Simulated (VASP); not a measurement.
# LaSiNi (I4_1md) in VASP: single point with r2SCAN

Aim: the single point of LaSiNi with r2SCAN.

All numbers are computed with VASP 6.6.1; they aren't measurements. Logs are shortened: lines on timing, memory, paths and dates and some standing lists are left out, and cuts for length are marked.

### 1 The cell of the first run

Symmetry: I4_1md, No. 109, tetragonal system. The conventional cell has a = 4.190 Å, b = 4.190 Å, c = 13.967 Å, α = 90.00°, β = 90.00°, γ = 90.00°. La (site symmetry 2mm) has 6 Ni at 3.06 to 3.22 Å and 6 Si at 3.16 to 3.17 Å and 8 La at 4.07 to 4.19 Å within 4.2 Å. Ni (site symmetry 2mm) has 3 Si at 2.36 to 2.38 Å and 6 La at 3.06 to 3.22 Å within 3.3 Å. Si (site symmetry 2mm) has 3 Ni at 2.36 to 2.38 Å and 6 La at 3.16 to 3.17 Å within 3.2 Å.

### 2 Single point, r2SCAN

POSCAR

```
LaSiNi
1.0
   -2.0948789402      2.0948789402     -6.9833127272
    8.3795157607      0.0000000000      0.0000000000
    0.0000000000     -8.3795157607      0.0000000000
La Ni Si
8 8 8
Direct
    0.9952860995      0.2488215249      0.2488215249
    0.9952860995      0.7488215249      0.2488215249
    0.9952860995      0.2488215249      0.7488215249
    0.9952860995      0.7488215249      0.7488215249
    0.4952860995      0.1238215249      0.3738215249
    0.4952860995      0.6238215249      0.3738215249
    0.4952860995      0.1238215249      0.8738215249
    0.4952860995      0.6238215249      0.8738215249
    0.6753819104      0.9188454776      0.1688454776
    0.6753819104      0.4188454776      0.1688454776
    0.6753819104      0.9188454776      0.6688454776
    0.6753819104      0.4188454776      0.6688454776
    0.1753819104      0.0438454776      0.0438454776
    0.1753819104      0.5438454776      0.0438454776
    0.1753819104      0.0438454776      0.5438454776
    0.1753819104      0.5438454776      0.5438454776
    0.8367796101      0.4591949025      0.4591949025
    0.8367796101      0.9591949025      0.4591949025
    0.8367796101      0.4591949025      0.9591949025
    0.8367796101      0.9591949025      0.9591949025
    0.3367796101      0.8341949025      0.0841949025
    0.3367796101      0.3341949025      0.0841949025
    0.3367796101      0.8341949025      0.5841949025
    0.3367796101      0.3341949025      0.5841949025
```

INCAR.step1

```
ALGO = Normal
EDIFF = 1E-4
ENCUT = 520
GGA = PE
ISMEAR = 0
KPAR = 2
LASPH = True
LCHARG = False
LREAL = Auto
LWAVE = True
NBANDS = 118
NELM = 80
PREC = Accurate
SIGMA = 0.05
```

INCAR.step2

```
ALGO = Normal
EDIFF = 1E-6
ENCUT = 520
ISIF = 2
ISMEAR = 0
ISTART = 1
KPAR = 2
LASPH = True
LCHARG = False
LMIXTAU = True
LREAL = Auto
LWAVE = False
METAGGA = R2SCAN
NBANDS = 118
NELM = 80
PREC = Accurate
SIGMA = 0.05
```

KPOINTS

```
k-points
0
Gamma
  3 3 3
```

Potentials or basis: VASP PAW PBE potentials, release 64 (La, Ni, Si).

On the command line:

```sh
$ cat potpaw_PBE.64/La/POTCAR potpaw_PBE.64/Ni/POTCAR potpaw_PBE.64/Si/POTCAR > POTCAR
$ cp INCAR.step1 INCAR
$ mpirun -np 2 vasp_std > vasp.out
$ cp INCAR.step2 INCAR
$ mpirun -np 2 vasp_std > vasp.out
```

OUTCAR:

```text
EDIFF = 1E-6
   ENCUT = 520
   ISIF = 2
   ISMEAR = 0
   ISTART = 1
   LASPH = True
   LREAL = Auto
   METAGGA = R2SCAN
   NELM = 80
   PREC = Accurate

 ion  position               nearest neighbor table
   1  0.995  0.249  0.249-  10 3.06   9 3.06  17 3.16  18 3.16  19 3.16  20 3.16  24 3.17  22 3.17
                            16 3.22  15 3.22  14 3.22  13 3.22
   2  0.995  0.749  0.249-   9 3.06  10 3.06  18 3.16  17 3.16  20 3.16  19 3.16  23 3.17  21 3.17
                            15 3.22  13 3.22  16 3.22  14 3.22
   3  0.995  0.249  0.749-  12 3.06  11 3.06  19 3.16  17 3.16  20 3.16  18 3.16  22 3.17  24 3.17
                            14 3.22  13 3.22  16 3.22  15 3.22
   4  0.995  0.749  0.749-  11 3.06  12 3.06  20 3.16  19 3.16  18 3.16  17 3.16  21 3.17  23 3.17
                            13 3.22  14 3.22  15 3.22  16 3.22
   5  0.495  0.124  0.374-  15 3.06  13 3.06  24 3.16  23 3.16  22 3.16  21 3.16  17 3.17  18 3.17
                            12 3.22  11 3.22  10 3.22   9 3.22
   6  0.495  0.624  0.374-  16 3.06  14 3.06  23 3.16  21 3.16  24 3.16  22 3.16  18 3.17  17 3.17
                            11 3.22   9 3.22  12 3.22  10 3.22
   7  0.495  0.124  0.874-  13 3.06  15 3.06  22 3.16  21 3.16  24 3.16  23 3.16  19 3.17  20 3.17
                            10 3.22   9 3.22  12 3.22  11 3.22
   8  0.495  0.624  0.874-  14 3.06  16 3.06  21 3.16  22 3.16  23 3.16  24 3.16  20 3.17  19 3.17
                             9 3.22  10 3.22  11 3.22  12 3.22
   9  0.675  0.919  0.169-  21 2.36  18 2.38  20 2.38   2 3.06   1 3.06   8 3.22   6 3.22   7 3.22
[... 17 lines left out ...]
  18  0.837  0.959  0.459-  15 2.36   9 2.38  11 2.38   2 3.16   4 3.16   1 3.16   3 3.16   6 3.17
                             5 3.17
  19  0.837  0.459  0.959-  14 2.36  12 2.38  10 2.38   3 3.16   4 3.16   1 3.16   2 3.16   7 3.17
                             8 3.17
  20  0.837  0.959  0.959-  13 2.36  11 2.38   9 2.38   4 3.16   2 3.16   3 3.16   1 3.16   8 3.17
                             7 3.17
  21  0.337  0.834  0.084-   9 2.36  14 2.38  13 2.38   8 3.16   6 3.16   7 3.16   5 3.16   4 3.17
                             2 3.17
  22  0.337  0.334  0.084-  10 2.36  13 2.38  14 2.38   7 3.16   8 3.16   5 3.16   6 3.16   3 3.17
                             1 3.17
  23  0.337  0.834  0.584-  11 2.36  16 2.38  15 2.38   6 3.16   8 3.16   5 3.16   7 3.16   2 3.17
                             4 3.17
  24  0.337  0.334  0.584-  12 2.36  15 2.38  16 2.38   5 3.16   7 3.16   6 3.16   8 3.16   1 3.17
                             3 3.17

  LATTYP: Found a base centered monoclinic cell.
 ALAT       =    11.8504248349
 B/A-ratio  =     1.0000000000
 C/A-ratio  =     0.6401252259
 COS(beta)  =    -0.3905485831

  Lattice vectors:

 A1 = (   8.3795157607,   0.0000000000,   0.0000000000)
 A2 = (   0.0000000000,  -8.3795157607,   0.0000000000)
 A3 = (  -2.0948789402,   2.0948789402,  -6.9833127272)

Analysis of symmetry for initial positions (statically):
=====================================================================
 Subroutine PRICEL returns following result:

[... 154 lines left out ...]
   ISMEAR =     0;   SIGMA  =   0.05  broadening in eV -4-tet -1-fermi 0-gaus
   EFERMI_NEDOS =   21; number of points for ismear=-14 and -15
   IALGO  =     38    algorithm
   IMIX   =      4    mixing-type and parameters
     AMIX     =   0.40;   BMIX     =  1.00
     AMIX_MAG =   1.60;   BMIX_MAG =  1.00
  volume/ion in A,a.u.               =      20.43       137.87
  Fermi-wavevector in a.u.,A,eV,Ry     =   1.214092  2.294302 20.055262  1.474020
  Thomas-Fermi vector in A             =   2.349523
   LORBIT       =      0    0 simple, 1 ext, 2 COOP (PROOUT), +10 PAW based schemes
   METAGGA = R2SCAN    functional components
   LHFCALC =     F    Hartree Fock is set to
   AEXX    =    0.0000 exact exchange contribution
   IVDW    =     0    specifies the selected vdW correction
   LEPSILON=     F    determine dielectric tensor
   LRPA    =     F    only Hartree local field effects (RPA)
 non-spin polarized calculation
 Gauss-broadening in eV      SIGMA  =   0.05
  energy-cutoff  :      520.00
  volume of cell :      490.34
 maximum number of plane-waves:     13237
   NGX = 29   NGY = 31   NGZ = 31

 number of electron     200.0000037 magnetization

 Free energy of the ion-electron system (eV)
  ---------------------------------------------------
  ext. energy  EPLUGINS =         0.00000000
  ---------------------------------------------------
  free energy    TOTEN  =      -421.64243923 eV

  energy without entropy =     -421.61928766  energy(sigma->0) =     -421.63086344

 E-fermi :   8.3726     XC(G=0): -11.3035

 val. band max:        8.3711279553   @ k =   0.3333  -0.3333   0.3333
 cond. band min:       8.3796264988   @ k =   0.3333  -0.3333   0.3333
 fundamental gap:      0.0084985435
 Fermi energy:         8.3725851389

 k-point     1 :       0.0000    0.0000    0.0000
  band No.  band energies     occupation
      1     -25.0387      2.00000
      2     -25.0020      2.00000
      3     -25.0020      2.00000
      4     -24.9806      2.00000
      5     -24.9749      2.00000
      6     -24.9749      2.00000
[... 1139 lines left out ...]
    111       9.4241      0.00000
    112       9.7819      0.00000
 [bands above 112 left out]

------------------------ aborting loop because EDIFF is reached ----------------------------------------

  FORCE on cell =-STRESS in cart. coord.  units (eV):
  Direction    XX          YY          ZZ          XY          YZ          ZX
  --------------------------------------------------------------------------------------
  -------------------------------------------------------------------------------------
  Total       -0.5123272     -0.5123272     -0.0795401      0.0684324     -0.3415101      0.3415107
  in kB       -1.6740125     -1.6740125     -0.2598948      0.2236005     -1.1158730      1.1158749
  external PRESSURE =      -1.2026399 kB  Pullay stress =       0.0000000 kB

 VOLUME and BASIS-vectors are now :
 -----------------------------------------------------------------------------
  energy-cutoff  :      520.00
  volume of cell :      490.34
      direct lattice vectors                 reciprocal lattice vectors
    -2.094878940  2.094878940 -6.983312727     0.000000000  0.000000000 -0.143198513
     8.379515761  0.000000000  0.000000000     0.119338638  0.000000000 -0.035799628
     0.000000000 -8.379515761  0.000000000     0.000000000 -0.119338638 -0.035799628

 POSITION                                       TOTAL-FORCE (eV/Angst)
 -----------------------------------------------------------------------------------
      0.00000     -0.00000     -6.95039        -0.017604     -0.006432      0.023100
      4.18976     -0.00000     -6.95039        -0.017604     -0.006432      0.023100
      0.00000     -4.18976     -6.95039        -0.017604     -0.006432      0.023100
      4.18976     -4.18976     -6.95039        -0.017604     -0.006432      0.023100
      0.00000     -2.09488     -3.45874         0.006432      0.017604      0.023100
      4.18976     -2.09488     -3.45874         0.006432      0.017604      0.023100
[... 16 lines left out ...]
      6.28464     -4.18976     -2.35184         0.003466     -0.012210     -0.007222
      2.09488     -4.18976     -2.35184         0.003466     -0.012210     -0.007222
 -----------------------------------------------------------------------------------
    total drift:                                0.008971     -0.008970     -0.021630

  FREE ENERGIE OF THE ION-ELECTRON SYSTEM (eV)
  ---------------------------------------------------
  free  energy   TOTEN  =      -421.6424392277 eV

  energy  without entropy=     -421.6192876603  energy(sigma->0) =     -421.63086344
```

OUTCAR.step1:

```text
EDIFF = 1E-4
   ENCUT = 520
   GGA = PE
   ISMEAR = 0
[... 1441 lines left out ...]
      0.00000     -2.09488     -3.45874         0.005162      0.017044      0.000232
      4.18976     -2.09488     -3.45874         0.005162      0.017044      0.000232
[... 16 lines left out ...]
      6.28464     -4.18976     -2.35184         0.002636     -0.011762      0.003750
      2.09488     -4.18976     -2.35184         0.002636     -0.011762      0.003750
 -----------------------------------------------------------------------------------
    total drift:                                0.000428     -0.000427      0.013664

  FREE ENERGIE OF THE ION-ELECTRON SYSTEM (eV)
  ---------------------------------------------------
  free  energy   TOTEN  =      -143.8193017583 eV

  energy  without entropy=     -143.7948077597  energy(sigma->0) =     -143.80705476
```

Run time: 42 min. Hardware: 2 MPI ranks of Intel Xeon 6975P-C (Granite Rapids), shared host; peak memory 0.82 GiB.

Results:

```yaml
Free_energy: -421.6424 eV
Pressure: -0.1 GPa
Largest_force: 0.030 eV/Å
Band_gap_on_the_k_mesh: zero (bands 100 and 101 overlap by 0.19 eV)
```

Forces in eV/Å, atoms in the order of the input:
```
La  -0.018 -0.006  0.023
La  -0.018 -0.006  0.023
La  -0.018 -0.006  0.023
La  -0.018 -0.006  0.023
La   0.006  0.018  0.023
La   0.006  0.018  0.023
La   0.006  0.018  0.023
La   0.006  0.018  0.023
Ni  -0.008 -0.003 -0.016
Ni  -0.008 -0.003 -0.016
Ni  -0.008 -0.003 -0.016
Ni  -0.008 -0.003 -0.016
Ni   0.003  0.008 -0.016
Ni   0.003  0.008 -0.016
Ni   0.003  0.008 -0.016
Ni   0.003  0.008 -0.016
Si   0.012 -0.003 -0.007
Si   0.012 -0.003 -0.007
Si   0.012 -0.003 -0.007
Si   0.012 -0.003 -0.007
Si   0.003 -0.012 -0.007
Si   0.003 -0.012 -0.007
Si   0.003 -0.012 -0.007
Si   0.003 -0.012 -0.007
```

Stress tensor (GPa, compression positive):
```
-0.17  0.02  0.11
 0.02 -0.17 -0.11
 0.11 -0.11 -0.03
```

Levels at points of the mesh, in eV from the Fermi level:
| k point | band 97 | band 98 | band 99 | band 100 | band 101 | band 102 | band 103 | band 104 |
| --- | --- | --- | --- | --- | --- | --- | --- | --- |
| (0.00, 0.00, 0.00) | -0.46 | -0.44 | -0.44 | 0.19 | 0.19 | 0.30 | 0.47 | 0.47 |

Caveat: the PAW data sets were made with another functional, which shifts forces and pressure a little; spin-orbit coupling is left out, which moves the levels of the heavy elements.
